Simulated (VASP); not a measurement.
# Ba8F17 (a cell with a defect) in VASP: further runs

Runs on Ba8F17 (a cell with a defect). Level: PBE0. Tasks: single point.

Program: VASP 6.6.1. These are calculated values, not measurements. Logs are shortened: lines on timing, memory, paths and dates and some standing lists are left out, and cuts for length are marked.

## 1. The cell of the first run

The cell holds a defect, 25 atoms: a = 8.833 Å, b = 8.833 Å, c = 8.833 Å, α = 60.00°, β = 60.00°, γ = 60.00°.

## 2. Single point, PBE0, collinear spin

Input file POSCAR:

```
Ba8F17
1.0
    0.0000000000      6.2459912700      6.2459912700
    6.2459912700      0.0000000000      6.2459912700
    6.2459912700      6.2459912700      0.0000000000
Ba F
8 17
Direct
    0.0034637330      0.0034637330      0.0034637330
    0.0022059786      0.0022059786      0.5030932060
    0.0022059786      0.5030932060      0.0022059786
   -0.0065684557      0.5028937948      0.5028937948
    0.5030932060      0.0022059786      0.0022059786
    0.5028937948     -0.0065684557      0.5028937948
    0.5028937948      0.5028937948     -0.0065684557
    0.5025214027      0.5025214027      0.5025214027
    0.1271989300      0.1271989300      0.1271989300
    0.3749297971      0.3749297971      0.3749297971
    0.1189420586      0.1189420586      0.6451476447
    0.3782285434      0.3782285434      0.8714489439
    0.1189420586      0.6451476447      0.1189420586
    0.3782285434      0.8714489439      0.3782285434
    0.1317385441      0.6218081636      0.6218081636
    0.3865628945      0.8732023758      0.8732023758
    0.6451476447      0.1189420586      0.1189420586
    0.8714489439      0.3782285434      0.3782285434
    0.6218081636      0.1317385441      0.6218081636
    0.8732023758      0.3865628945      0.8732023758
    0.6218081636      0.6218081636      0.1317385441
    0.8732023758      0.8732023758      0.3865628945
    0.6242239944      0.6242239944      0.6242239944
    0.8732339764      0.8732339764      0.8732339764
    0.2851259364      0.2851259364      0.2851259364
```

Input file INCAR.step1:

```
ALGO = Normal
EDIFF = 1E-5
ENCUT = 520
GGA = PE
ISIF = 2
ISMEAR = -1
ISPIN = 2
LASPH = True
LCHARG = False
LORBIT = 11
LREAL = Auto
LUSENCCL = False
LWAVE = True
MAGMOM = 0 0 0 0 0 0 0 0.01 0 0.41 0 0 0 0 0 0 0 0 0 0 0 0 0 0 0.65
NBANDS = 122
NELM = 150
NUPDOWN = 1.0
PREC = Accurate
SIGMA = 0.01
```

Input file INCAR.step2:

```
AEXX = 0.25
ALGO = Normal
EDIFF = 1E-6
ENCUT = 520
GGA = PE
ISIF = 2
ISMEAR = -1
ISPIN = 2
ISTART = 1
LASPH = True
LCHARG = False
LHFCALC = True
LORBIT = 11
LREAL = Auto
LUSENCCL = False
LWAVE = False
MAGMOM = 0 0 0 0 0 0 0 0.01 0 0.41 0 0 0 0 0 0 0 0 0 0 0 0 0 0 0.65
NBANDS = 122
NELM = 150
NUPDOWN = 1.0
PREC = Accurate
PRECFOCK = Fast
SIGMA = 0.01
```

Input file KPOINTS:

```
k-points
0
Gamma
  1 1 1
```

Potentials or basis: VASP PAW PBE potentials, release 64 (Ba_sv, F).

Run with:

```
cat potpaw_PBE.64/Ba_sv/POTCAR potpaw_PBE.64/F/POTCAR > POTCAR
cp INCAR.step1 INCAR
mpirun -np 1 vasp_gam > vasp.out
cp INCAR.step2 INCAR
mpirun -np 1 vasp_gam > vasp.out
```

OUTCAR:

```text
AEXX = 0.25
   EDIFF = 1E-6
   ENCUT = 520
   GGA = PE
   ISIF = 2
   ISMEAR = -1
   ISPIN = 2
   ISTART = 1
   LASPH = True
   LHFCALC = True
   LORBIT = 11
   LREAL = Auto
   NELM = 150
   NUPDOWN = 1.0
   PREC = Accurate
   PRECFOCK = Fast

 ion  position               nearest neighbor table
   1  0.003  0.003  0.003-  11 2.58  13 2.58  17 2.58   9 2.68  16 2.76  20 2.76  22 2.76  24 2.82
                             5 4.40   2 4.40   3 4.40   4 4.42   6 4.42   4 4.42   7 4.42   6 4.42
   2  0.002  0.002  0.503-  24 2.67  22 2.70   9 2.71  11 2.71  14 2.71  18 2.71  15 2.74  19 2.74
                             6 4.38   4 4.38   1 4.40   3 4.41   5 4.41   8 4.42   8 4.42   3 4.42
   3  0.002  0.503  0.002-  24 2.67  20 2.70   9 2.71  13 2.71  12 2.71  18 2.71  21 2.74  15 2.74
                             7 4.38   4 4.38   1 4.40   2 4.41   5 4.41   8 4.42   8 4.42   5 4.42
   4  0.993  0.503  0.503-  23 2.66  22 2.67  20 2.67  18 2.68  15 2.71  10 2.75  13 2.77  11 2.77
                            25 2.80   7 4.33   6 4.33   8 4.34   3 4.38   2 4.38   1 4.42   1 4.42
   5  0.503  0.002  0.002-  24 2.67  16 2.70   9 2.71  17 2.71  14 2.71  12 2.71  21 2.74  19 2.74
                             7 4.38   6 4.38   1 4.40   2 4.41   3 4.41   8 4.42   8 4.42   3 4.42
   6  0.503  0.993  0.503-  23 2.66  22 2.67  16 2.67  14 2.68  19 2.71  10 2.75  17 2.77  11 2.77
                            25 2.80   7 4.33   4 4.33   8 4.34   5 4.38   2 4.38   1 4.42   1 4.42
   7  0.503  0.503  0.993-  23 2.66  20 2.67  16 2.67  12 2.68  21 2.71  10 2.75  17 2.77  13 2.77
                            25 2.80   6 4.33   4 4.33   8 4.34   5 4.38   3 4.38   1 4.42   1 4.42
   8  0.503  0.503  0.503-  23 2.63  14 2.66  18 2.66  12 2.66  19 2.67  21 2.67  15 2.67  10 2.76
                             7 4.34   4 4.34   6 4.34   3 4.42   5 4.42   2 4.42   5 4.42   2 4.42
   9  0.127  0.127  0.127-   1 2.68   2 2.71   3 2.71   5 2.71
  10  0.375  0.375  0.375-   4 2.75   6 2.75   7 2.75   8 2.76
  11  0.119  0.119  0.645-   1 2.58   2 2.71   4 2.77   6 2.77
  12  0.378  0.378  0.871-   8 2.66   7 2.68   3 2.71   5 2.71
  13  0.119  0.645  0.119-   1 2.58   3 2.71   4 2.77   7 2.77
  14  0.378  0.871  0.378-   8 2.66   6 2.68   2 2.71   5 2.71
[... 8 lines left out ...]
  23  0.624  0.624  0.624-   8 2.63   6 2.66   7 2.66   4 2.66
  24  0.873  0.873  0.873-   2 2.67   3 2.67   5 2.67   1 2.82
  25  0.285  0.285  0.285-   4 2.80   6 2.80   7 2.80

  LATTYP: Found a face centered cubic cell.
 ALAT       =    12.4919825400

  Lattice vectors:

 A1 = (   0.0000000000,   6.2459912700,   6.2459912700)
 A2 = (   6.2459912700,   0.0000000000,   6.2459912700)
 A3 = (   6.2459912700,   6.2459912700,   0.0000000000)

Analysis of symmetry for initial positions (statically):
=====================================================================
 Subroutine PRICEL returns:
 Original cell was already a primitive cell.

 Routine SETGRP: Setting up the symmetry group for a
 face centered cubic supercell.
[... 210 lines left out ...]

 E-fermi :  -3.6164     XC(G=0):  -6.8334

 val. band max:       -3.9530546871   @ k =   0.0000   0.0000   0.0000
 cond. band min:       0.0295403109   @ k =   0.0000   0.0000   0.0000
 fundamental gap:      3.9825949980
 Fermi energy:        -3.6248284726

 spin component 1

 k-point     1 :       0.0000    0.0000    0.0000
  band No.  band energies     occupation
      1     -28.3679      1.00000
      2     -27.9771      1.00000
      3     -27.8912      1.00000
      4     -27.8912      1.00000
      5     -27.8904      1.00000
      6     -27.7932      1.00000
[... 103 lines left out ...]
    110       7.8917      0.00000
    111       7.9264      0.00000
 Fermi energy:        -3.6163975919

 spin component 2

 k-point     1 :       0.0000    0.0000    0.0000
  band No.  band energies     occupation
      1     -28.1862      1.00000
      2     -27.9165      1.00000
      3     -27.8926      1.00000
      4     -27.8926      1.00000
      5     -27.8804      1.00000
      6     -27.7938      1.00000
[... 103 lines left out ...]
    110       7.8957      0.00000
    111       7.9275      0.00000
 [bands above 111 left out]

------------------------ aborting loop because EDIFF is reached ----------------------------------------

  FORCE on cell =-STRESS in cart. coord.  units (eV):
  Direction    XX          YY          ZZ          XY          YZ          ZX
  --------------------------------------------------------------------------------------
  -------------------------------------------------------------------------------------
  Total        1.5568556      1.5568556      1.5568556     -0.7406308     -0.7406308     -0.7406308
  in kB        5.1182890      5.1182890      5.1182890     -2.4348838     -2.4348838     -2.4348838
  external PRESSURE =       5.1182890 kB  Pullay stress =       0.0000000 kB

 VOLUME and BASIS-vectors are now :
 -----------------------------------------------------------------------------
  energy-cutoff  :      520.00
  volume of cell :      487.34
      direct lattice vectors                 reciprocal lattice vectors
     0.000000000  6.245991270  6.245991270    -0.080051345  0.080051345  0.080051345
     6.245991270  0.000000000  6.245991270     0.080051345 -0.080051345  0.080051345
     6.245991270  6.245991270  0.000000000     0.080051345  0.080051345 -0.080051345

 POSITION                                       TOTAL-FORCE (eV/Angst)
 -----------------------------------------------------------------------------------
      0.04327      0.04327      0.04327         0.022027      0.022027      0.022027
      3.15609      3.15609      0.02756        -0.003275     -0.003275      0.009552
      3.15609      0.02756      3.15609        -0.003275      0.009552     -0.003275
      6.28214      9.34604      9.34604        -0.018917      0.007949      0.007949
      0.02756      3.15609      3.15609         0.009552     -0.003275     -0.003275
      9.34604      6.28214      9.34604         0.007949     -0.018917      0.007949
[... 17 lines left out ...]
     10.90842     10.90842     10.90842         0.020272      0.020272      0.020272
      3.56179      3.56179      3.56179        -0.033334     -0.033334     -0.033334
 -----------------------------------------------------------------------------------
    total drift:                               -0.002696     -0.002679     -0.001923

  FREE ENERGIE OF THE ION-ELECTRON SYSTEM (eV)
  ---------------------------------------------------
  free  energy   TOTEN  =      -173.1243492456 eV

  energy  without entropy=     -173.1243492456  energy(sigma->0) =     -173.12434925

 total charge

# of ion       s       p       d       tot
------------------------------------------
    1        1.995   5.656   0.203   7.854
    2        1.992   5.653   0.180   7.825
    3        1.992   5.653   0.180   7.825
    4        1.993   5.657   0.187   7.837
    5        1.992   5.653   0.180   7.825
    6        1.993   5.657   0.187   7.837
[... 17 lines left out ...]
   24        1.741   4.396   0.000   6.137
   25        1.764   4.185   0.000   5.949
--------------------------------------------------
tot         45.580 119.660   1.504 166.743

 magnetization (x)

# of ion       s       p       d       tot
------------------------------------------
    1        0.000   0.000  -0.000  -0.000
    2       -0.000   0.000  -0.000  -0.000
    3       -0.000   0.000  -0.000  -0.000
    4       -0.000  -0.000  -0.002  -0.002
    5       -0.000   0.000  -0.000  -0.000
    6       -0.000  -0.000  -0.002  -0.002
[... 17 lines left out ...]
   24       -0.000  -0.000   0.000  -0.000
   25        0.006   0.560   0.000   0.566
--------------------------------------------------
tot          0.013   0.930  -0.004   0.939
```

It took 2.8 min on 1 × NVIDIA H100 80GB with 1 thread of Intel Xeon Platinum 8481C at 2.70GHz (Sapphire Rapids), shared host; peak memory 1.6 GiB.

Results:

```
Free energy                                           : -173.1243 eV
Pressure                                              : 0.5 GPa
Largest force                                         : 0.058 eV/Å
Net moment                                            : 1.00 μB per cell
Site moments                                          : Ba -0.00, +0.01 (each value once); F +0.00, +0.36, -0.00, +0.57 (each value once) μB
Valence electrons inside the program's atomic spheres : Ba 7.85, 7.83, 7.84 (each value once); F 6.14, 6.04, 6.13, 5.95 (each value once)
```

Forces in eV/Å, atoms in the order of the input:
```
Ba   0.022  0.022  0.022
Ba  -0.003 -0.003  0.010
Ba  -0.003  0.010 -0.003
Ba  -0.019  0.008  0.008
Ba   0.010 -0.003 -0.003
Ba   0.008 -0.019  0.008
Ba   0.008  0.008 -0.019
Ba  -0.005 -0.005 -0.005
F    0.004  0.004  0.004
F    0.007  0.007  0.007
F   -0.017 -0.017  0.033
F   -0.002 -0.002 -0.014
F   -0.017  0.033 -0.017
F   -0.002 -0.014 -0.002
F    0.007 -0.005 -0.005
F    0.016 -0.009 -0.009
F    0.033 -0.017 -0.017
F   -0.014 -0.002 -0.002
F   -0.005  0.007 -0.005
F   -0.009  0.016 -0.009
F   -0.005 -0.005  0.007
F   -0.009 -0.009  0.016
F    0.010  0.010  0.010
F    0.020  0.020  0.020
F   -0.033 -0.033 -0.033
```

Stress tensor (GPa, compression positive):
```
 0.51 -0.24 -0.24
-0.24  0.51 -0.24
-0.24 -0.24  0.51
```

Caveat: the k points lie up to 0.87 Å⁻¹ apart, too coarse for converged energies, forces and pressures; the PAW data sets were made with another functional, which shifts forces and pressure a little; spin-orbit coupling is left out, which moves the levels of the heavy elements; the total moment is fixed, so each spin has its own Fermi level and the state may be an excited one.

## 3. Single point, PBE0, collinear spin

Input file POSCAR:

```
Ba8F17
1.0
    0.0000000000      6.2459912700      6.2459912700
    6.2459912700      0.0000000000      6.2459912700
    6.2459912700      6.2459912700      0.0000000000
Ba F
8 17
Direct
    0.0000000000      0.0000000000      0.0000000000
    0.0000000000      0.0000000000      0.5000000000
    0.0000000000      0.5000000000      0.0000000000
    0.0000000000      0.5000000000      0.5000000000
    0.5000000000      0.0000000000      0.0000000000
    0.5000000000      0.0000000000      0.5000000000
    0.5000000000      0.5000000000      0.0000000000
    0.5000000000      0.5000000000      0.5000000000
    0.1250000000      0.1250000000      0.1250000000
    0.3911783770      0.3911783770      0.3911783770
    0.1250000000      0.1250000000      0.6250000000
    0.3750000000      0.3750000000      0.8750000000
    0.1250000000      0.6250000000      0.1250000000
    0.3750000000      0.8750000000      0.3750000000
    0.1250000000      0.6250000000      0.6250000000
    0.3750000000      0.8750000000      0.8750000000
    0.6250000000      0.1250000000      0.1250000000
    0.8750000000      0.3750000000      0.3750000000
    0.6250000000      0.1250000000      0.6250000000
    0.8750000000      0.3750000000      0.8750000000
    0.6250000000      0.6250000000      0.1250000000
    0.8750000000      0.8750000000      0.3750000000
    0.6250000000      0.6250000000      0.6250000000
    0.8750000000      0.8750000000      0.8750000000
    0.3005040000      0.3005040000      0.3005040000
```

Input file INCAR.step1:

```
PREC = Accurate ; ENCUT = 520
EDIFF = 1E-5 ; ISMEAR = -1
SIGMA = 0.01 ; LREAL = Auto
LASPH = T ; NELM = 150
ALGO = Normal ; ISIF = 2
LWAVE = T ; LCHARG = F
ISPIN = 2 ; MAGMOM = 0 0 0 0 0 0 0 0.01 0 0.41 0 0 0 0 0 0 0 0 0 0 0 0 0 0 0.65
LORBIT = 11 ; NUPDOWN = 1.0
NBANDS = 122 ; GGA = PE
LUSENCCL = F
```

Input file INCAR.step2:

```
PREC = Accurate ; ENCUT = 520
EDIFF = 1E-6 ; ISMEAR = -1
SIGMA = 0.01 ; LREAL = Auto
LASPH = T ; NELM = 150
ALGO = Normal ; ISIF = 2
LWAVE = F ; LCHARG = F
ISPIN = 2 ; MAGMOM = 0 0 0 0 0 0 0 0.01 0 0.41 0 0 0 0 0 0 0 0 0 0 0 0 0 0 0.65
LORBIT = 11 ; NUPDOWN = 1.0
GGA = PE ; LHFCALC = T
AEXX = 0.25 ; PRECFOCK = Fast
NBANDS = 122 ; ISTART = 1
LUSENCCL = F
```

Input file KPOINTS:

```
regular mesh
0
Gamma
  1 1 1
```

Potentials or basis: VASP PAW PBE potentials, release 64 (Ba_sv, F).

Run with:

```
cat potpaw_PBE.64/Ba_sv/POTCAR potpaw_PBE.64/F/POTCAR > POTCAR
cp INCAR.step1 INCAR
mpirun -np 1 vasp_gam > vasp.out
cp INCAR.step2 INCAR
mpirun -np 1 vasp_gam > vasp.out
```

OUTCAR:

```text
PREC = Accurate
   ENCUT = 520
   EDIFF = 1E-6
   ISMEAR = -1
   LREAL = Auto
   LASPH = T
   NELM = 150
   ISIF = 2
   ISPIN = 2
   LORBIT = 11
   NUPDOWN = 1.0
   GGA = PE
   LHFCALC = T
   AEXX = 0.25
   PRECFOCK = Fast
   ISTART = 1

 ion  position               nearest neighbor table
   1  0.000  0.000  0.000-   9 2.70  11 2.70  13 2.70  16 2.70  17 2.70  20 2.70  22 2.70  24 2.70
                             5 4.42   2 4.42   3 4.42   2 4.42   4 4.42   6 4.42   3 4.42   4 4.42
   2  0.000  0.000  0.500-   9 2.70  11 2.70  14 2.70  15 2.70  18 2.70  19 2.70  22 2.70  24 2.70
[... 521 lines left out ...]
      3.12300      3.12300      0.00000         0.034747      0.034747      0.108940
      3.12300      0.00000      3.12300         0.034747      0.108940      0.034747
      6.24599      3.12300      3.12300         0.392978     -0.294728     -0.294728
      0.00000      3.12300      3.12300         0.108940      0.034747      0.034747
      3.12300      6.24599      3.12300        -0.294728      0.392978     -0.294728
[... 17 lines left out ...]
     10.93048     10.93048     10.93048        -0.013890     -0.013890     -0.013890
      3.75389      3.75389      3.75389        -0.001767     -0.001767     -0.001767
 -----------------------------------------------------------------------------------
    total drift:                               -0.003979     -0.003985     -0.003389

  FREE ENERGIE OF THE ION-ELECTRON SYSTEM (eV)
  ---------------------------------------------------
  free  energy   TOTEN  =      -172.6923106512 eV

  energy  without entropy=     -172.6923106512  energy(sigma->0) =     -172.69231065

 total charge

# of ion       s       p       d       tot
------------------------------------------
    1        1.993   5.654   0.186   7.833
    2        1.993   5.654   0.184   7.831
    3        1.993   5.654   0.184   7.831
    4        1.993   5.657   0.190   7.841
    5        1.993   5.654   0.184   7.831
    6        1.993   5.657   0.190   7.841
[... 17 lines left out ...]
   24        1.741   4.396   0.000   6.137
   25        1.766   4.203   0.000   5.969
--------------------------------------------------
tot         45.588 119.677   1.527 166.791

 magnetization (x)

# of ion       s       p       d       tot
------------------------------------------
    1        0.000  -0.000  -0.000  -0.000
    2       -0.000  -0.000  -0.000  -0.000
    3       -0.000  -0.000  -0.000  -0.000
    4       -0.000  -0.001  -0.002  -0.003
    5       -0.000  -0.000  -0.000  -0.000
    6       -0.000  -0.001  -0.002  -0.003
[... 17 lines left out ...]
   24       -0.000  -0.000   0.000  -0.000
   25        0.006   0.546   0.000   0.552
--------------------------------------------------
tot          0.012   0.938   0.001   0.951
```

OSZICAR.step1:

```text
N       E                     dE             d eps       ncg     rms          rms(c)
DAV:   1     0.260380032682E+04    0.26038E+04   -0.11572E+05   488   0.163E+03
DAV:   2     0.144167015511E+03   -0.24596E+04   -0.23572E+04   776   0.394E+02
DAV:   3    -0.139923961415E+03   -0.28409E+03   -0.28139E+03   550   0.146E+02
DAV:   4    -0.151164083301E+03   -0.11240E+02   -0.11219E+02   656   0.269E+01
DAV:   5    -0.151412348892E+03   -0.24827E+00   -0.24822E+00   680   0.400E+00    0.245E+01
DAV:   6    -0.137141413028E+03    0.14271E+02   -0.69134E+01   576   0.268E+01    0.121E+01
DAV:   7    -0.137419470383E+03   -0.27806E+00   -0.50343E+00   600   0.678E+00    0.659E+00
DAV:   8    -0.137524134126E+03   -0.10466E+00   -0.11345E+00   560   0.440E+00    0.303E+00
DAV:   9    -0.137546744795E+03   -0.22611E-01   -0.23460E-01   606   0.209E+00    0.127E+00
DAV:  10    -0.137587435485E+03   -0.40691E-01   -0.12549E-01   576   0.117E+00    0.515E-01
DAV:  11    -0.137605177465E+03   -0.17742E-01   -0.19457E-02   584   0.531E-01    0.339E-01
DAV:  12    -0.137617175807E+03   -0.11998E-01   -0.77601E-03   584   0.329E-01    0.204E-01
DAV:  13    -0.137620952224E+03   -0.37764E-02   -0.35517E-03   576   0.184E-01    0.170E-01
DAV:  14    -0.137621513345E+03   -0.56112E-03   -0.90726E-04   624   0.125E-01    0.533E-02
DAV:  15    -0.137621620044E+03   -0.10670E-03   -0.25024E-04   584   0.503E-02    0.261E-02
DAV:  16    -0.137621660602E+03   -0.40558E-04   -0.39285E-05   504   0.197E-02    0.126E-02
DAV:  17    -0.137621674324E+03   -0.13723E-04   -0.16048E-05   408   0.142E-02    0.406E-03
DAV:  18    -0.137621675550E+03   -0.12260E-05   -0.19127E-06   384   0.511E-03
   1 F= -.13762168E+03 E0= -.13762168E+03  d E =-.105886E-09  mag=     1.0000
```

Wall time 5.5 min (1 × NVIDIA H100 80GB with 1 thread of Intel Xeon Platinum 8481C at 2.70GHz (Sapphire Rapids), shared host); peak memory 1.6 GiB.

What came out:

```
Free energy                                           : -172.6923 eV
Pressure                                              : 0.9 GPa
Largest force                                         : 1.819 eV/Å
Net moment                                            : 1.00 μB per cell
Site moments                                          : Ba -0.00, +0.03 (each value once); F +0.00, +0.36, +0.01, -0.00, +0.55 (each value once) μB
Valence electrons inside the program's atomic spheres : Ba 7.83, 7.84, 7.87 (each value once); F 6.14, 6.05, 6.13, 5.97 (each value once)
```

Forces in eV/Å, atoms in the order of the input:
```
Ba  -0.029 -0.029 -0.029
Ba   0.035  0.035  0.109
Ba   0.035  0.109  0.035
Ba   0.393 -0.295 -0.295
Ba   0.109  0.035  0.035
Ba  -0.295  0.393 -0.295
Ba  -0.295 -0.295  0.393
Ba   1.050  1.050  1.050
F   -0.016 -0.016 -0.016
F   -1.029 -1.029 -1.029
F    0.234  0.234 -0.321
F   -0.052 -0.052  0.053
F    0.234 -0.321  0.234
F   -0.052  0.053 -0.052
F   -0.048  0.001  0.001
F   -0.012  0.006  0.006
F   -0.321  0.234  0.234
F    0.053 -0.052 -0.052
F    0.001 -0.048  0.001
F    0.006 -0.012  0.006
F    0.001  0.001 -0.048
F    0.006  0.006 -0.012
F    0.008  0.008  0.008
F   -0.014 -0.014 -0.014
F   -0.002 -0.002 -0.002
```

Caveat: the k points lie up to 0.87 Å⁻¹ apart, too coarse for converged energies, forces and pressures; the PAW data sets were made with another functional, which shifts forces and pressure a little; spin-orbit coupling is left out, which moves the levels of the heavy elements; the total moment is fixed, so each spin has its own Fermi level and the state may be an excited one.
